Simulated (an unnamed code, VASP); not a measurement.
# TeO2: VASP beside the unnamed code, part 3 of 3

Wanted: the spread between two codes on one cell, functional and k mesh.

VASP 6.6.1 and the unnamed code.

So far. Step 2 (VASP: band structure, PBE): The run ends at a pressure of 4.23 GPa, with forces up to 0.45 eV/Å. Step 7 (VASP: band structure, r2SCAN): The run ends at a pressure of -1.47 GPa, with forces up to 0.29 eV/Å.

## (10) VASP: band structure, r2SCAN, spin-orbit coupling

Level of this step: r2SCAN, spin-orbit coupling; plane waves and PAW (Te, O) (VASP).

Levels along a path test the potential and the projectors away from the mesh points.

Input file INCAR:

```
SYSTEM = TeO2
PREC = Accurate
ENCUT = 460
EDIFF = 1E-06
NELM = 100
ISMEAR = 0
SIGMA = 0.03
LREAL = .FALSE.
ALGO = Normal
METAGGA = R2SCAN
LASPH = .TRUE.
LNONCOLLINEAR = .TRUE.
MAGMOM = 0 0 0 0 0 0 0 0 0 0 0 0 0 0 0 0 0 0 0 0 0 0 0 0 0 0 0 0 0 0 0 0 0 0 0 0
NBANDS = 96
GGA_COMPAT = .FALSE.
LSORBIT = .TRUE.
LORBIT = 11
LWAVE = .FALSE.
LCHARG = .FALSE.
KPAR = 8
NCORE = 2
```

Input file POSCAR:

```
TeO2
1.0
    4.8082000000      0.0000000000      0.0000000000
    0.0000000000      4.8082000000      0.0000000000
    0.0000000000      0.0000000000      7.6120000000
Te O
4 8
Direct
    0.5234175013      0.4765824987      0.7500000000
    0.9765824987      0.9765824987      0.5000000000
    0.4765824987      0.5234175013      0.2500000000
    0.0234175013      0.0234175013      0.0000000000
    0.2547656940      0.1401051468      0.8108979313
    0.3598948532      0.7547656940      0.0608979313
    0.7452343060      0.8598948532      0.3108979313
    0.6401051468      0.2452343060      0.5608979313
    0.7547656940      0.3598948532      0.9391020687
    0.8598948532      0.7452343060      0.6891020687
    0.2452343060      0.6401051468      0.4391020687
    0.1401051468      0.2547656940      0.1891020687
```

Input file KPOINTS:

```
Automatic mesh
0
Gamma
4 4 4
0 0 0
```

Input file KPOINTS_OPT:

```
Line mode
8
Line-mode
Reciprocal
  0.00000000   0.00000000   0.00000000 GAMMA
  0.00000000   0.50000000   0.00000000 X

  0.00000000   0.50000000   0.00000000 X
  0.50000000   0.50000000   0.00000000 M

  0.50000000   0.50000000   0.00000000 M
  0.00000000   0.00000000   0.00000000 GAMMA

  0.00000000   0.00000000   0.00000000 GAMMA
  0.00000000   0.00000000   0.50000000 Z

  0.00000000   0.00000000   0.50000000 Z
  0.00000000   0.50000000   0.50000000 R

  0.00000000   0.50000000   0.50000000 R
  0.50000000   0.50000000   0.50000000 A

  0.50000000   0.50000000   0.50000000 A
  0.00000000   0.00000000   0.50000000 Z

  0.00000000   0.50000000   0.00000000 X
  0.00000000   0.50000000   0.50000000 R

  0.50000000   0.50000000   0.00000000 M
  0.50000000   0.50000000   0.50000000 A
```

PAW data sets: Te and O (PBE family, release 64).

The run is started by

```sh
> mpirun -np 16 vasp_ncl
```

Numbers of over 12 decimals in the logs are rounded to 6 here.

Log:

```text
[banner, memory and clock lines left out]
running   16 mpi-ranks, on    1 nodes
[...]
[... a notice as in an earlier step ...]

 LDA part: xc-table for (None), standard interpolation
 POSCAR, INCAR and KPOINTS ok, starting setup
[...]
entering main loop
       N       E                     dE             d eps       ncg     rms          rms(c)
DAV:   1     0.335445943719E+03    0.33545E+03   -0.33759E+04  3456   0.127E+03
DAV:   2    -0.158358836598E+03   -0.49380E+03   -0.47155E+03  4304   0.292E+02
DAV:   3    -0.198688091327E+03   -0.40329E+02   -0.39629E+02  4016   0.869E+01
DAV:   4    -0.199424379852E+03   -0.73629E+00   -0.72819E+00  4128   0.120E+01
[...]
DAV:  14    -0.162878408375E+03   -0.19000E-04   -0.20097E-05  3576   0.257E-02    0.717E-02
DAV:  15    -0.162878406597E+03    0.17778E-05   -0.33699E-05  3832   0.347E-02    0.137E-02
DAV:  16    -0.162878406072E+03    0.52431E-06   -0.32907E-06  3272   0.814E-03
   1 F= -.16287841E+03 E0= -.16287841E+03  d E =-.700766E-20  mag=    -0.0000     0.0000     0.0000
 Start KPOINTS_OPT (optional k-point list driver)
k-point batch [1-18\72]
       N       E                     dE             ncg
DAV:   1     0.567336912927E+04   -0.15983E+05     3456
DAV:   2    -0.284131226682E+04   -0.85147E+04     4360
DAV:   3    -0.351197210715E+04   -0.67066E+03     4032
DAV:   4    -0.352494334898E+04   -0.12971E+02     4208
DAV:   5    -0.352522617781E+04   -0.28283E+00     3896
DAV:   6    -0.352523513358E+04   -0.89558E-02     4032
DAV:   7    -0.352523545736E+04   -0.32377E-03     3896
DAV:   8    -0.352523547208E+04   -0.14722E-04     3528
DAV:   9    -0.352523547274E+04   -0.66718E-06     2488
[...]
k-point batch [55-72\72]
       N       E                     dE             ncg
DAV:   1     0.573056976730E+04   -0.22265E+05     3456
DAV:   2    -0.282405149623E+04   -0.85546E+04     4400
DAV:   3    -0.350107175888E+04   -0.67702E+03     4024
DAV:   4    -0.351386565370E+04   -0.12794E+02     4176
DAV:   5    -0.351411463316E+04   -0.24898E+00     3848
DAV:   6    -0.351412197768E+04   -0.73445E-02     3944
DAV:   7    -0.351412226599E+04   -0.28831E-03     3848
DAV:   8    -0.351412227888E+04   -0.12888E-04     3376
DAV:   9    -0.351412227951E+04   -0.62961E-06     2376
```

From OUTCAR (step 10):

```text
  Total       -0.8884864     -0.8884864     -2.8269004      0.0000000      0.0000000     -0.0000000
  in kB       -8.0890501     -8.0890501    -25.7369611      0.0000000      0.0000000     -0.0000000
  external PRESSURE =     -13.9716871 kB  Pullay stress =       0.0000000 kB

 POSITION                                       TOTAL-FORCE (eV/Angst)
 -----------------------------------------------------------------------------------
      2.51670      2.29150      5.70900         0.199639     -0.199639     -0.000000
      4.69560      4.69560      3.80600        -0.199639     -0.199639     -0.000000
      2.29150      2.51670      1.90300        -0.199639      0.199639     -0.000000
      0.11260      0.11260      0.00000         0.199639      0.199639     -0.000000
      1.22496      0.67365      6.17256        -0.091385     -0.050024      0.265108
      1.73045      3.62906      0.46356         0.050024     -0.091385      0.265108
      3.58324      4.13455      2.36656         0.091385      0.050024      0.265108
      3.07775      1.17914      4.26956        -0.050024      0.091385      0.265108
      3.62906      1.73045      7.14844        -0.091385      0.050024     -0.265108
      4.13455      3.58324      5.24544         0.050024      0.091385     -0.265108
      1.17914      3.07775      3.34244         0.091385     -0.050024     -0.265108
      0.67365      1.22496      1.43944        -0.050024     -0.091385     -0.265108
 -----------------------------------------------------------------------------------
    total drift:                                0.000000     -0.000000     -0.000000

  FREE ENERGIE OF THE ION-ELECTRON SYSTEM (eV)
  ---------------------------------------------------
[...]
1        0.000   0.000  -0.000   0.000
    2       -0.000  -0.000   0.000  -0.000
    3       -0.000  -0.000   0.000  -0.000
    4        0.000   0.000  -0.000   0.000
    5        0.000  -0.000   0.000  -0.000
    6        0.000   0.000   0.000   0.000
    7       -0.000   0.000   0.000   0.000
    8       -0.000  -0.000   0.000  -0.000
    9        0.000  -0.000   0.000  -0.000
   10        0.000   0.000   0.000   0.000
   11       -0.000   0.000   0.000   0.000
   12       -0.000  -0.000   0.000  -0.000
--------------------------------------------------
tot          0.000  -0.000   0.000   0.000

 magnetization (y)
# of ion       s       p       d       tot
------------------------------------------
    1       -0.000  -0.000   0.000  -0.000
    2       -0.000  -0.000   0.000  -0.000
    3        0.000   0.000  -0.000   0.000
    4        0.000   0.000  -0.000   0.000
    5       -0.000  -0.000   0.000  -0.000
    6        0.000  -0.000   0.000  -0.000
    7        0.000   0.000   0.000   0.000
    8       -0.000   0.000   0.000   0.000
    9        0.000   0.000   0.000   0.000
   10       -0.000   0.000   0.000   0.000
   11       -0.000  -0.000   0.000  -0.000
   12        0.000  -0.000   0.000  -0.000
--------------------------------------------------
tot         -0.000  -0.000   0.000  -0.000

 magnetization (z)
# of ion       s       p       d       tot
------------------------------------------
    1        0.000   0.000  -0.000   0.000
    2       -0.000   0.000   0.000  -0.000
    3       -0.000   0.000   0.000   0.000
    4        0.000   0.000   0.000   0.000
    5        0.000   0.000   0.000   0.000
    6        0.000   0.000   0.000   0.000
    7        0.000   0.000   0.000   0.000
    8        0.000   0.000   0.000   0.000
    9       -0.000  -0.000   0.000  -0.000
   10       -0.000  -0.000   0.000  -0.000
   11       -0.000  -0.000   0.000  -0.000
   12       -0.000  -0.000   0.000  -0.000
--------------------------------------------------
tot          0.000  -0.000  -0.000  -0.000

[... 1 part as in an earlier step ...]

[... 2 further parts left out ...]
[key lines of the parts left out:]
E-fermi :   4.7734
```

The run ends at a pressure of -1.40 GPa, with forces up to 0.28 eV/Å.

## (11) the unnamed code: band structure, r2SCAN, spin-orbit coupling

The same cell, functional, mesh and smearing now go to the unnamed code, which takes its cutoff from its data sets.

Input file input.yaml:

```yaml
crystal:
  lattice:
    - [4.8082, 0.0, 0.0]
    - [0.0, 4.8082, 0.0]
    - [0.0, 0.0, 7.612]
  atoms:
    - { symbol: Te, position: [0.5234175013, 0.4765824987, 0.75] }
    - { symbol: Te, position: [0.9765824987, 0.9765824987, 0.5] }
    - { symbol: Te, position: [0.4765824987, 0.5234175013, 0.25] }
    - { symbol: Te, position: [0.0234175013, 0.0234175013, 0.0] }
    - { symbol: O, position: [0.254765694, 0.1401051468, 0.8108979313] }
    - { symbol: O, position: [0.3598948532, 0.754765694, 0.0608979313] }
    - { symbol: O, position: [0.745234306, 0.8598948532, 0.3108979313] }
    - { symbol: O, position: [0.6401051468, 0.245234306, 0.5608979313] }
    - { symbol: O, position: [0.754765694, 0.3598948532, 0.9391020687] }
    - { symbol: O, position: [0.8598948532, 0.745234306, 0.6891020687] }
    - { symbol: O, position: [0.245234306, 0.6401051468, 0.4391020687] }
    - { symbol: O, position: [0.1401051468, 0.254765694, 0.1891020687] }
hamiltonian:
  xc: r2scan
  pseudopotentials: { kind: paw_fr }
magnetization:
  noncollinear: true
  spin_orbit: true
kpoints:
  mp_grid: { grid: [4, 4, 4] }
  band_path:
    path:
      - [0.0, 0.0, 0.0]
      - [0.0, 0.14286, 0.0]
      - [0.0, 0.28571, 0.0]
      - [0.0, 0.35714, 0.0]
      - [0.0, 0.5, 0.0]
      - [0.07143, 0.5, 0.0]
      - [0.28571, 0.5, 0.0]
      - [0.42857, 0.5, 0.0]
      - [0.42857, 0.42857, 0.0]
      - [0.28571, 0.28571, 0.0]
      - [0.07143, 0.07143, 0.0]
      - [0.0, 0.0, 0.0]
      - [0.0, 0.0, 0.14286]
      - [0.0, 0.0, 0.35714]
      - [0.0, 0.0, 0.5]
      - [0.0, 0.14286, 0.5]
      - [0.0, 0.28571, 0.5]
      - [0.0, 0.5, 0.5]
      - [0.07143, 0.5, 0.5]
      - [0.28571, 0.5, 0.5]
      - [0.42857, 0.5, 0.5]
      - [0.5, 0.5, 0.5]
      - [0.28571, 0.28571, 0.5]
      - [0.14286, 0.14286, 0.5]
      - [0.0, 0.5, 0.0]
      - [0.0, 0.5, 0.14286]
      - [0.0, 0.5, 0.35714]
      - [0.0, 0.5, 0.5]
      - [0.5, 0.5, 0.14286]
      - [0.5, 0.5, 0.28571]
      - [0.5, 0.5, 0.5]
    npoints: 1
scf:
  occupations: { method: gaussian, width: 0.03 }
  n_extra_bands: 24
output:
  forces: true
  stress: true
  eigenvalues: true
```

The run is started by

```sh
> dft run input.yaml --threads 4 --pin off --max-ram 9216MiB --backend cpu --events-out ev --progress --plain --runs-dir out
```

Log:

```text
[...]
non-collinear run that drives no moment, with spin-orbit: no starting moment large enough to seed its density (crystal.atoms[].spin), no starting occupations that ask for one, no magnetisation constraint and no magnetic field, so the semilocal B_xc is pinned to zero
Crystal: 12 atoms, lattice volume = 175.980 Å³
[...]
k-point 1: bands = [... 108 lower, 7.1149, 7.1297, 7.5807, 7.5856, 11.5964, 11.6616, 12.1435, 12.5388, ... 20 higher]
  k-point 2: bands = [... 108 lower, 7.4736, 7.4736, 7.4841, 7.4841, 11.9920, 11.9920, 12.1868, 12.1868, ... 20 higher]
  k-point 17: bands = [... 108 lower, 7.1738, 7.1738, 7.1968, 7.1968, 11.9691, 11.9691, 12.4656, 12.4656, ... 20 higher]
[key lines of the parts left out:]
SCF converged after 8 iterations
Magnetization: |M| = 0.0000 μB,  M = (+0.0000, +0.0000, +0.0000) μB
Free energy (F): -32473.773479 eV
Fermi energy:    9.483893 eV
P = ⅓ Tr σ = -0.3513 GPa (-3.513 kbar)
```

Run time: 2.9 min. Hardware: 4 threads of Arm Neoverse V1, shared host; peak memory 3 GiB; 11 min of CPU time.

## (12) Side by side

What differs besides the data sets and the points named for the pairs above, as far as they apply: spin-orbit coupling enters by fully relativistic files in the unnamed code and inside the spheres in VASP; the data sets hold 112 valence electrons in the unnamed code (fully relativistic PAW (standard-fr) files) and 72 in VASP. Total energies have different zeros and are not compared.

Both answers:

```csv
quantity,unnamed code,VASP,difference
pressure (GPa),-0.35,-1.40,+1.05
gap over the path points (eV),3.282,3.262,+0.020
```

Forces on 10 of the 12 atoms, picked by the larger force of the two programs (eV/Å; atoms numbered as in POSCAR):

```csv
atom,"unnamed code x, y, z","VASP x, y, z"
Te1,"0.215, -0.215, 0.000","0.200, -0.200, 0.000"
Te2,"-0.215, -0.215, 0.000","-0.200, -0.200, 0.000"
Te3,"-0.215, 0.215, 0.000","-0.200, 0.200, 0.000"
Te4,"0.215, 0.215, 0.000","0.200, 0.200, 0.000"
O5,"-0.094, -0.066, 0.247","-0.091, -0.050, 0.265"
O6,"0.066, -0.094, 0.247","0.050, -0.091, 0.265"
O7,"0.094, 0.066, 0.247","0.091, 0.050, 0.265"
O8,"-0.066, 0.094, 0.247","-0.050, 0.091, 0.265"
O9,"-0.094, 0.066, -0.247","-0.091, 0.050, -0.265"
O10,"0.066, 0.094, -0.247","0.050, 0.091, -0.265"
```

Levels at points of the path, from each program's valence-band top (eV; 8 filled, then empty):

```csv
k (reciprocal lattice),unnamed code,VASP
0.000 0.000 0.000,-1.05 -1.05 -1.05 -1.05 -0.88 -0.88 -0.30 -0.30 3.59 3.59 4.54 4.54 4.92 4.92,-1.05 -1.05 -1.05 -1.05 -0.88 -0.88 -0.29 -0.29 3.58 3.58 4.50 4.50 4.87 4.87
0.000 0.143 0.000,-1.03 -1.02 -0.96 -0.95 -0.85 -0.82 -0.19 -0.19 3.49 3.67 4.33 4.61 4.79 4.85,-1.03 -1.03 -0.96 -0.95 -0.86 -0.82 -0.19 -0.18 3.47 3.65 4.30 4.57 4.75 4.82
0.000 0.286 0.000,-1.06 -1.05 -0.75 -0.72 -0.65 -0.59 -0.03 -0.02 3.42 3.80 3.97 4.41 4.52 4.55,-1.07 -1.06 -0.75 -0.72 -0.65 -0.60 -0.03 -0.02 3.41 3.79 3.95 4.38 4.48 4.51
0.000 0.357 0.000,-1.08 -1.06 -0.69 -0.66 -0.48 -0.43 0.00 0.00 3.42 3.78 3.90 4.24 4.49 4.53,-1.09 -1.06 -0.69 -0.66 -0.48 -0.43 0.00 0.00 3.41 3.76 3.88 4.21 4.45 4.49
0.000 0.500 0.000,-0.80 -0.80 -0.79 -0.79 -0.14 -0.14 -0.12 -0.12 3.51 3.51 4.01 4.01 4.71 4.71,-0.80 -0.80 -0.79 -0.79 -0.14 -0.14 -0.13 -0.13 3.50 3.50 3.99 3.99 4.67 4.67
0.071 0.500 0.000,-0.82 -0.82 -0.80 -0.80 -0.13 -0.13 -0.11 -0.11 3.50 3.50 4.00 4.00 4.72 4.72,-0.82 -0.82 -0.81 -0.81 -0.13 -0.13 -0.11 -0.11 3.49 3.49 3.97 3.97 4.68 4.68
0.286 0.500 0.000,-0.98 -0.98 -0.97 -0.97 -0.16 -0.16 -0.14 -0.14 3.58 3.58 3.94 3.94 4.91 4.91,-0.99 -0.99 -0.97 -0.97 -0.16 -0.16 -0.15 -0.15 3.56 3.56 3.91 3.91 4.88 4.88
0.429 0.500 0.000,-1.04 -1.04 -1.04 -1.04 -0.35 -0.35 -0.34 -0.34 3.79 3.79 3.93 3.93 4.97 4.97,-1.05 -1.05 -1.05 -1.05 -0.36 -0.36 -0.35 -0.35 3.77 3.77 3.91 3.91 4.95 4.95
0.429 0.429 0.000,-1.25 -1.24 -0.86 -0.85 -0.35 -0.34 -0.29 -0.28 3.68 3.74 3.97 4.00 4.94 4.94,-1.26 -1.25 -0.87 -0.86 -0.36 -0.35 -0.29 -0.28 3.66 3.72 3.95 3.97 4.92 4.92
0.286 0.286 0.000,-1.25 -1.23 -0.48 -0.44 -0.26 -0.25 -0.12 -0.10 3.28 3.32 4.36 4.44 4.65 4.74,-1.25 -1.24 -0.48 -0.44 -0.26 -0.26 -0.12 -0.11 3.26 3.30 4.33 4.41 4.63 4.71
```

The forces differ by 14 meV/Å r.m.s., which is 8.2 % of the r.m.s. force of 0.16 eV/Å (both taken over all components). Among the levels compared (up to four filled and three empty ones at each point), filled levels agree within 12 meV and empty ones within 49 meV. The unnamed code's pressure holds a Pulay correction of 0.07 GPa; VASP's holds none.

## (13) Looking for the cause

The difference is large enough to ask for its cause, so further runs change the set-up of one program at a time, as the table lists.

```csv
run,r.m.s. force difference (meV/Å)
as above,14
"cores kept as stored, as VASP does",13
The unnamed code's larger PAW set (cutoff 900 eV),16
norm-conserving potentials (cutoff 1250 eV),18
```

Wall times of the further runs, in the table's order: the unnamed code 3.2 min, the unnamed code 8.4 min and the unnamed code 12 min, on 4 threads of Arm Neoverse V1, shared host.

## (14) What came out

```
r.m.s. force difference (band structure, PBE)                         : 40 meV/Å
difference in pressure (band structure, PBE)                          : 0.88 GPa
r.m.s. force difference (band structure, r2SCAN)                      : 13 meV/Å
difference in pressure (band structure, r2SCAN)                       : 1.0 GPa
r.m.s. force difference (band structure, r2SCAN, spin-orbit coupling) : 14 meV/Å
difference in pressure (band structure, r2SCAN, spin-orbit coupling)  : 1.0 GPa
```

The r.m.s. force difference is 40 meV/Å (band structure, PBE), beyond the 12 meV/Å picked in this series as the mark of a large difference. For band structure, PBE: no further run halves the r.m.s. force difference; only the unnamed code's side was varied. Also far apart in the band structure, r2SCAN pair: the difference in pressure, 1.0 GPa. For band structure, r2SCAN: no further run halves the r.m.s. force difference; only the unnamed code's side was varied. Also far apart in the band structure, r2SCAN, spin-orbit coupling pair: the difference in pressure, 1.0 GPa. For band structure, r2SCAN, spin-orbit coupling: no further run halves the r.m.s. force difference; only the unnamed code's side was varied. 9 further runs on this material are not shown. How closely two codes agree says nothing of how well the functional describes the real material.

[Lines on the potential files, build, host, timing and source positions are cut from VASP's logs without a mark.]

[Logs are printed without paths, hosts, clocks, repeated set-up lines and the standing remarks that a program may print on its own settings, such as how far it seeks lower states.]

[Hosts, paths, dates, database ids (printed as entryN), source tags and the programs' standing remarks are cut or masked in the printed files.]
